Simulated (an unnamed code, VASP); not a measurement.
# Cu2O: VASP beside the unnamed code, part 2 of 3

Aim: how closely do two programs agree when they are given the same cell, functional and k mesh? Of the first pair: The cell is taken from a series of runs on this material, whose earlier steps may have relaxed, scaled, displaced or heated it; both programs get it as it stands.

VASP 6.6.1 and the unnamed code.

So far: Set-up; VASP: relaxation of cell and atoms, PBEsol.

### Step 3. The unnamed code: relaxation of cell and atoms, PBEsol

Level of this step: the unnamed code beside VASP: Kohn-Sham DFT, plane waves, PBEsol (unnamed code).

The unnamed code runs on its PAW soft_1 files.

The same cell, functional, mesh and smearing now go to the unnamed code.

Contents of input.yaml:

```yaml
crystal:
  lattice:
    - [4.2221931369, 0.0, 0.0]
    - [0.0, 4.2221931369, 0.0]
    - [0.0, 0.0, 4.2221931369]
  atoms:
    - { symbol: Cu, position: [0.25, 0.25, 0.25] }
    - { symbol: Cu, position: [0.25, 0.75, 0.75] }
    - { symbol: Cu, position: [0.75, 0.75, 0.25] }
    - { symbol: Cu, position: [0.75, 0.25, 0.75] }
    - { symbol: O, position: [0.0, 0.0, 0.0] }
    - { symbol: O, position: [0.5, 0.5, 0.5] }
kpoints:
  mp_grid: { grid: [7, 7, 7] }
scf:
  occupations: { method: fermi_dirac, width: 0.02 }
hamiltonian:
  xc: pbesol
  pseudopotentials: { kind: paw, paw: { folder: soft_1 }, xc_functional: pbe }
basis:
  ecutwfc: 600
output:
  forces: true
  stress: true
  write_density: true
  write_potential: true
  elf: true
  volumetric_format: npy
relax:
  f_tol: 0.005
  max_steps: 70
  cell: { stress_tol: 0.02, p_target: 0 }
```

Launch:

```bash
$ dft run input.yaml --threads 4 --pin off --max-ram 10240MiB --backend cpu --events-out ev --progress --plain --runs-dir out
```

Numbers of over 12 decimals in the logs are rounded to 6 here.

Output:

```text
Engine: dft, aarch64-unknown-linux-gnu
Pseudopotentials: kind: paw
Pseudopotential: Cu, paw, valence charge 19, recommended cutoff 420 eV (normal), soft_1/Cu.paw
Pseudopotential: O, paw, valence charge 6, recommended cutoff 420 eV (normal), soft_1/O.paw
Functional definition: PBEsol
  exchange = pbesol_x
  correlation = pbesol_c
Crystal: 6 atoms, lattice volume = 75.269 Å³
Basis set: ecut = 600 eV, 2517 PW (Γ), exchange–correlation on 72×72×72 points (8 copies of the dense FFT grid, shifted against one another)
Bands: 53, of which v1, the nominal top of the filled ones, is band 44 counted from 1 (43 counted from 0)
Symmetry: 48 space group operations
Space group: Pn-3m (ITA 224), of the structure as read, at distance tolerance 4.2e-5 Å
k-points: 20 of 343
Non-local potential: Cu, projectors of the file, l = 0: 3, l = 1: 2, l = 2: 3, l = 3: 1
Non-local potential: O, projectors of the file, l = 0: 2, l = 1: 2, l = 2: 1
PAW form: soft (Blöchl's): semilocal exchange-correlation on the pseudo side does not see the compensation charge
PAW frozen core: Cu, regenerated for the run's functional, and the local potential with it (the file was generated under x = pbe(κ = 0.804, μ = 0.219515), c = pbe(β = 0.066725))
PAW frozen core: O, regenerated for the run's functional, and the local potential with it (the file was generated under x = pbe(κ = 0.804, μ = 0.219515), c = pbe(β = 0.066725))
PAW one-centre angular grid: Cu, 590 points (default); XC on 64 Gauss nodes
PAW one-centre angular grid: O, 110 points (default); XC on 64 Gauss nodes
Initial density: superposition of atomic densities (chi_scale 0.1, normalization cell, long waves kept (reshape's long-wave potential 0.00 eV rms))
Initial wavefunctions: pseudopotential atomic-orbital guess
Functional: x = pbesol(κ = 0.804, μ = 0.123457), c = pbesol(β = 0.046)
SCF iter   1: F=—  HF=-27474.310960 eV  |F-HF|=—  |Δ(HF+E_count)|=         —  Δρ=8.66e-2  dr2=2.98e0  ethr=3.10e-3  ⟨swp⟩=5.0  Hψ=3407  notcnv=0
preconditioner: auto → Resta (q_TF=auto, 2.800 Å⁻¹)  ε∞=11.4  [insulator: Δε(μ)=0.471 eV  Ē_g=9.919 eV  σ=0.020 eV  W_gap=1.00  n_scr=26 (ndim 8)  ℏωp=32.0 eV  f_vac=0.001  D(μ)=0.00/eV (n_scr^D=0)  ε∞_Penn≈11.4]
SCF iter   2: F=—  HF=-27474.018135 eV  |F-HF|=—  |Δ(HF+E_count)|=   2.93e-1  Δρ=3.18e-2  dr2=4.26e-1  ethr=3.10e-3  ⟨swp⟩=2.0  Hψ=1673  notcnv=0  defer=57
SCF iter   3: F=—  HF=-27474.036379 eV  |F-HF|=—  |Δ(HF+E_count)|=   1.82e-2  Δρ=2.25e-2  dr2=2.30e-1  ethr=4.84e-4  ⟨swp⟩=2.0  Hψ=1632  notcnv=0  defer=57
SCF iter   4: F=—  HF=-27473.990635 eV  |F-HF|=—  |Δ(HF+E_count)|=   4.57e-2  Δρ=3.15e-3  dr2=4.23e-3  ethr=2.61e-4  ⟨swp⟩=2.6  Hψ=1692  notcnv=0  defer=59
SCF iter   5: F=—  HF=-27473.993931 eV  |F-HF|=—  |Δ(HF+E_count)|=   3.30e-3  Δρ=1.31e-3  dr2=1.47e-3  ethr=4.80e-6  ⟨swp⟩=2.0  Hψ=1920  notcnv=0  defer=59
SCF iter   6: F=—  HF=-27473.994293 eV  |F-HF|=—  |Δ(HF+E_count)|=   3.61e-4  Δρ=6.71e-4  dr2=2.40e-4  ethr=1.67e-6  ⟨swp⟩=2.0  Hψ=1636  notcnv=0  defer=59
SCF iter   7: F=—  HF=-27473.994346 eV  |F-HF|=—  |Δ(HF+E_count)|=   5.34e-5  Δρ=1.88e-4  dr2=1.94e-5  ethr=2.72e-7  ⟨swp⟩=2.0  Hψ=1558  notcnv=0  defer=59
SCF iter   8: F=—  HF=-27473.994352 eV  |F-HF|=—  |Δ(HF+E_count)|=   5.39e-6  Δρ=6.60e-5  dr2=1.81e-6  ethr=2.20e-8  ⟨swp⟩=2.0  Hψ=1489  notcnv=0  defer=59
SCF iter   9: F=-27473.994386 eV  HF=-27473.994386 eV  |F-HF|=1.04e-8  |Δ(HF+E_count)|=   3.39e-5  Δρ=8.65e-6  dr2=3.25e-8  ethr=1.14e-10  ⟨swp⟩=6.0  Hψ=7101  notcnv=0
SCF 1 converged in 9 iterations: F = -27473.994386 eV  dr2 = 3.25e-8
  greatest PAW one-centre occupation: 1.000 electrons in one spin orbital (limit 2), on the Cu atom at site 3 (counted from 0), in its partial waves of l = 0
relax step   1: F+E_penalty+E_count = -27473.99438557 eV  Δ(F+E_penalty+E_count) = +0.000e0 eV  max|allowed force component| = 1.927e-18 eV/Å  Δτ_max = 0.0000 Å  P = +0.003 GPa  Ω = 75.269 Å³  (9 SCF iters, dr2 threshold 1.00e-7 eV, accepted)
Initial density: handed on by an earlier stage of this run
Initial wavefunctions: pseudopotential atomic-orbital guess (no wavefunctions were taken with the density)
iter 1 solved again at ethr=5.65e-8 eV; its pass at ethr=3.10e-3 eV (dr2=4.97e-5 eV) is discarded
SCF iter   1: F=—  HF=-27473.994350 eV  |F-HF|=—  |Δ(HF+E_count)|=         —  Δρ=8.57e-6  dr2=3.24e-8  ethr=5.65e-8  ⟨swp⟩=3.0  Hψ=6328  notcnv=0
preconditioner: auto → Resta (q_TF=auto, 2.800 Å⁻¹)  ε∞=10.9  [insulator: Δε(μ)=0.558 eV  Ē_g=10.162 eV  σ=0.020 eV  W_gap=1.00  n_scr=26 (ndim 8)  ℏωp=32.0 eV  f_vac=0.016  D(μ)=0.00/eV (n_scr^D=0)  ε∞_Penn≈10.9]
SCF iter   2: F=—  HF=-27473.994386 eV  |F-HF|=—  |Δ(HF+E_count)|=   3.51e-5  Δρ=9.23e-6  dr2=3.97e-8  ethr=3.68e-11  ⟨swp⟩=2.0  Hψ=1940  notcnv=0
SCF iter   3: F=—  HF=-27473.994386 eV  |F-HF|=—  |Δ(HF+E_count)|=   1.38e-8  Δρ=1.01e-5  dr2=3.88e-8  ethr=3.68e-11  ⟨swp⟩=2.0  Hψ=1860  notcnv=0
SCF iter   4: F=—  HF=-27473.994386 eV  |F-HF|=—  |Δ(HF+E_count)|=   1.30e-8  Δρ=1.51e-6  dr2=1.16e-9  ethr=3.68e-11  ⟨swp⟩=2.6  Hψ=1797  notcnv=0
SCF iter   5: F=—  HF=-27473.994386 eV  |F-HF|=—  |Δ(HF+E_count)|=   1.20e-9  Δρ=1.32e-6  dr2=1.00e-9  ethr=1.32e-12  ⟨swp⟩=2.0  Hψ=1620  notcnv=0
SCF iter   6: F=—  HF=-27473.994386 eV  |F-HF|=—  |Δ(HF+E_count)|=    0.00e0  Δρ=6.58e-7  dr2=1.23e-10  ethr=1.14e-12  ⟨swp⟩=2.0  Hψ=1503  notcnv=0
SCF iter   7: F=—  HF=-27473.994386 eV  |F-HF|=—  |Δ(HF+E_count)|=  8.00e-11  Δρ=1.54e-7  dr2=6.26e-12  ethr=1.00e-12  ⟨swp⟩=4.0  Hψ=4707  notcnv=0
SCF iter   8: F=-27473.994386 eV  HF=-27473.994386 eV  |F-HF|=1.09e-11  |Δ(HF+E_count)|=  1.09e-11  Δρ=2.92e-8  dr2=2.63e-13  ethr=1.00e-12  ⟨swp⟩=4.8  Hψ=3824  notcnv=0
SCF 2 converged in 8 iterations: F = -27473.994386 eV  dr2 = 2.63e-13
relax step   2: F+E_penalty+E_count = -27473.99438557 eV  Δ(F+E_penalty+E_count) = -2.321e-9 eV  max|allowed force component| = 4.626e-18 eV/Å  Δτ_max = 0.0000 Å  P = +0.003 GPa  Ω = 75.269 Å³  stress off target by 2.89e-3 GPa  SCF on the basis re-selected at this cell (its energy is not comparable with the rows above)  (8 SCF iters)
basis re-selected at this cell: Δ(F+E_penalty+E_count) = -2.321e-9 eV, ΔP = -0.000 GPa vs the last step (what re-selecting the basis moved, of the pressure what is left beyond the Pulay correction that the steps carried, after the strain that the cell walked since its last selection, with what the two solves' SCF thresholds leave and, on support functions, any second-order correction that the steps lacked; it is no m [...]
SCF converged after 8 iterations
Free energy (F): -27473.994386 eV
Harris-Foulkes:  -27473.994386 eV  (|F-HF|=1.09e-11)
Internal energy: -27473.994386 eV  (E = F + TS)
E sigma→0 (E₀):  -27473.994386 eV
Fermi energy:    11.312967 eV
--- Per-component energies (eV) ---
  E_band       = -1832.033521
  E_kinetic    = 1375.784729
  E_local      = -21367.699028  (includes V_loc(G=0)·N_el)
  E_nonlocal   = 3698.604126
  E_hartree    = 9030.557900
  E_xc         = -408.854649
  E_vxc        = -527.999635  (∫ρ·V_xc dr)
  E_paw        = -7443.332780  (= ΣΔE_a)
  E_vpaw       = -3071.841306  (= ΣTr[D̂ρ^β])
  E_aug_tail   = 0.001806  (compensation charges beyond the density's cutoff)
  E_ewald      = -12359.951875
  E_core_change = 0.895386  (= ΣΔE_core)
  E_smearing   = -0.000000  (= −TS)
  E_closure    = 0.000000  (closes the sum)
  Σ components = -27473.994386   (vs F -27473.994386, Δ=0.00e0)
--- Forces (eV/Å), atoms counted from 1 ---
  atom   1  Cu     0.00000000    -0.00000000    -0.00000000
  atom   2  Cu     0.00000000    -0.00000000    -0.00000000
  atom   3  Cu     0.00000000     0.00000000    -0.00000000
  atom   4  Cu     0.00000000    -0.00000000     0.00000000
  atom   5  O      0.00000000     0.00000000     0.00000000
  atom   6  O      0.00000000     0.00000000    -0.00000000
  max |Σ_I F_I| component: 6.94e-18 eV/Å
--- Stress (GPa, compression-positive) ---
        0.002892      -0.000000       0.000000
       -0.000000       0.002892       0.000000
        0.000000       0.000000       0.002892
  P = ⅓ Tr σ = 0.0029 GPa (0.029 kbar)
--- Band table (eV; the first three rows and the last of 20) ---
  k-point 0: bands = [... 40 lower, 9.4084, 11.0206, 11.0206, 11.0206, 11.5781, 12.0773, 12.0773, 19.0472, ... 5 higher]
  k-point 1: bands = [... 40 lower, 9.3879, 10.2437, 10.9674, 10.9674, 11.7571, 12.4222, 12.9138, 18.6309, ... 5 higher]
  k-point 2: bands = [... 40 lower, 9.4673, 9.4673, 10.8181, 10.8181, 12.2584, 13.2883, 13.6992, 17.5510, ... 5 higher]
  k-point 19: bands = [... 40 lower, 10.0174, 10.2429, 10.3781, 10.3781, 13.3860, 13.5017, 13.5017, 15.5857, ... 5 higher]
--- Relaxed structure (1 steps of the walk, 1 accepted, 1 SCFs on fresh bases) ---
  F+E_penalty+E_count = -27473.99438557 eV   max|allowed force component| = 4.626e-18 eV/Å   (the final SCF, on the basis selected at the relaxed cell)
  cell:  # Å, volume = 75.2687 Å³
    - [4.2221931369, 0.0, 0.0]
    - [0.0, 4.2221931369, 0.0]
    - [0.0, 0.0, 4.2221931369]
  atoms:
    - { symbol: Cu, position: [0.25, 0.25, 0.25] }
    - { symbol: Cu, position: [0.25, 0.75, 0.75] }
    - { symbol: Cu, position: [0.75, 0.75, 0.25] }
    - { symbol: Cu, position: [0.75, 0.25, 0.75] }
    - { symbol: O, position: [0.0, 0.0, 0.0] }
    - { symbol: O, position: [0.5, 0.5, 0.5] }
```

Together with a second run for the bands (not shown), it took 18 s on 4 threads of Arm Neoverse N1, shared host.

### Step 4. Side by side

Known differences besides the potentials themselves: the data sets hold 88 valence electrons in the unnamed code (on its PAW soft_1 files) and 56 in VASP; the unnamed code makes its cores anew for this functional, VASP keeps those of its PBE data sets; the unnamed code adds a Pulay correction to the stress that steers its cell, VASP none. Total energies have different zeros and are not compared.

Both answers:

```csv
quantity,unnamed code,VASP,difference
volume (Å³),75.27,75.76,-0.64 %
"edge a after relaxation, in the typed setting (Å)",4.222,4.231,-0.22 %
```

### Step 5. The unnamed code: relaxation, PBEsol

This run makes the geometry at which the two programs are then compared.

The structure compared here is the end of the unnamed-code relaxation.

input.yaml: that of step 3 with these lines changed.

```diff
@@ -24,6 +24,2 @@
   stress: true
-  write_density: true
-  write_potential: true
-  elf: true
-  volumetric_format: npy
 relax:
@@ -31,2 +27,2 @@
   max_steps: 70
-  cell: { stress_tol: 0.02, p_target: 0 }
+  cell: { stress_tol: 0.02, p_target: 5 }
```

Output:

```text
[...]
Crystal: 6 atoms, lattice volume = 75.269 Å³
Basis set: ecut = 600 eV, 2517 PW (Γ), exchange–correlation on 72×72×72 points (8 copies of the dense FFT grid, shifted against one another)
Bands: 53, of which v1, the nominal top of the filled ones, is band 44 counted from 1 (43 counted from 0)
Symmetry: 48 space group operations
[...]
k-points: 20 of 343
[...]
cell:  # Å, volume = 72.6607 Å³
    - [4.172853, 0, 0]
    - [0, 4.172853, 0]
    - [0, 0, 4.172853]
  atoms:
    - { symbol: Cu, position: [0.250000, 0.250000, 0.250000] }
    - { symbol: Cu, position: [0.250000, 0.75, 0.75] }
    - { symbol: Cu, position: [0.75, 0.75, 0.250000] }
    - { symbol: Cu, position: [0.75, 0.250000, 0.75] }
    - { symbol: O, position: [0, 0, 0] }
    - { symbol: O, position: [0.500000, 0.500000, 0.500000] }
[key lines of the parts left out:]
SCF converged after 6 iterations
Free energy (F): -27473.955047 eV
Fermi energy:    11.990224 eV
P = ⅓ Tr σ = 4.9962 GPa (49.962 kbar)
```

Together with a second run for the bands (not shown), it took 24 s on 4 threads of Arm Neoverse N1, shared host.

### Step 6. VASP: single point, PBEsol, pair 2

The same cell, functional, mesh and smearing now go to VASP, with its own data sets.

Contents of INCAR:

```
SYSTEM = Cu2O
PREC = Accurate
ENCUT = 600
EDIFF = 1E-06
NELM = 120
ISMEAR = -1
SIGMA = 0.02
LREAL = .FALSE.
ALGO = Normal
GGA = PS
NBANDS = 34
LASPH = .TRUE.
LORBIT = 11
LWAVE = .FALSE.
LCHARG = .FALSE.
ISIF = 2
GGA_COMPAT = .FALSE.
EFERMI = MIDGAP
KPAR = 2
```

Contents of POSCAR:

```
Cu2O
1.0
    4.1728534175      0.0000000000      0.0000000000
    0.0000000000      4.1728534175      0.0000000000
    0.0000000000      0.0000000000      4.1728534175
Cu O
4 2
Direct
    0.2500000000      0.2500000000      0.2500000000
    0.2500000000      0.7500000000      0.7500000000
    0.7500000000      0.7500000000      0.2500000000
    0.7500000000      0.2500000000      0.7500000000
    0.0000000000      0.0000000000      0.0000000000
    0.5000000000      0.5000000000      0.5000000000
```

Contents of KPOINTS:

```
Automatic mesh
0
Gamma
7 7 7
0 0 0
```

Potentials, in the order of the species: Cu and O (PBE family, release 64).

Launch:

```bash
$ mpirun -np 2 vasp_std
```

Output:

```text
[banner, memory and clock lines left out]
running    2 mpi-ranks, on    1 nodes
[...]
[... a notice as in an earlier step ...]

 LDA part: xc-table for (Slater+PW92), standard interpolation
 POSCAR, INCAR and KPOINTS ok, starting setup
[...]
entering main loop
       N       E                     dE             d eps       ncg     rms          rms(c)
DAV:   1     0.560872482381E+03    0.56087E+03   -0.27938E+04  1360   0.295E+03
DAV:   2     0.630663480378E+02   -0.49781E+03   -0.48291E+03  1362   0.512E+02
DAV:   3    -0.301258850742E+02   -0.93192E+02   -0.89919E+02  1882   0.244E+02
DAV:   4    -0.362963977223E+02   -0.61705E+01   -0.60782E+01  2092   0.694E+01
[...]
DAV:  13    -0.299119886975E+02    0.14771E-06   -0.20213E-04  1872   0.201E-01    0.144E-02
DAV:  14    -0.299119855470E+02    0.31505E-05   -0.20370E-05  1714   0.982E-02    0.431E-03
DAV:  15    -0.299119853004E+02    0.24663E-06   -0.72294E-07   796   0.169E-02
   1 F= -.29911985E+02 E0= -.29911985E+02  d E =-.610456E-09
```

From OUTCAR (step 6):

```text
  Total        2.6945160      2.6945160      2.6945160     -0.0000000      0.0000000     -0.0000000
  in kB       59.4144337     59.4144337     59.4144337     -0.0000000      0.0000000     -0.0000000
  external PRESSURE =      59.4144337 kB  Pullay stress =       0.0000000 kB

 POSITION                                       TOTAL-FORCE (eV/Angst)
 -----------------------------------------------------------------------------------
      1.04321      1.04321      1.04321        -0.000000     -0.000000     -0.000000
      1.04321      3.12964      3.12964         0.000000     -0.000000      0.000000
      3.12964      3.12964      1.04321         0.000000      0.000000     -0.000000
      3.12964      1.04321      3.12964        -0.000000     -0.000000     -0.000000
      0.00000      0.00000      0.00000         0.000000      0.000000     -0.000000
      2.08643      2.08643      2.08643         0.000000      0.000000      0.000000
 -----------------------------------------------------------------------------------
    total drift:                                0.000000      0.000000      0.000000

  FREE ENERGIE OF THE ION-ELECTRON SYSTEM (eV)
  ---------------------------------------------------
  free  energy   TOTEN  =       -29.9119853004 eV

  energy  without entropy=      -29.9119852997  energy(sigma->0) =      -29.91198530

[... 1 part as in an earlier step ...]

[... 2 further parts left out ...]
[key lines of the parts left out:]
E-fermi :   5.6685
```

The run ends at a pressure of 5.94 GPa.

### Step 7. Differences

What differs besides the data sets and the points named for the pairs above, as far as they apply: the data sets hold 88 valence electrons in the unnamed code (on its PAW soft_1 files) and 56 in VASP; the unnamed code's pressure holds a Pulay correction, VASP's none. Total energies have different zeros and are not compared.

Compared:

| quantity | unnamed code | VASP | difference |
| --- | --- | --- | --- |
| pressure (GPa) | 5.00 | 5.94 | -0.95 |
| gap on the k mesh (eV) | 0.645 | 0.656 | -0.011 |

A gap on the mesh is an upper bound, since the band edges may lie between its points.

(Part 2 of 3 ends here.)

[Lines on the potential files, build, host, timing and source positions are cut from VASP's logs without a mark.]

[Logs are printed without paths, hosts, clocks, repeated set-up lines and the standing remarks that a program may print on its own settings, such as how far it seeks lower states.]

[Hosts, paths, dates, database ids (printed as entryN), source tags and the programs' standing remarks are cut or masked in the printed files.]

[VASP runs that did not converge can be left out without a line of their own.]
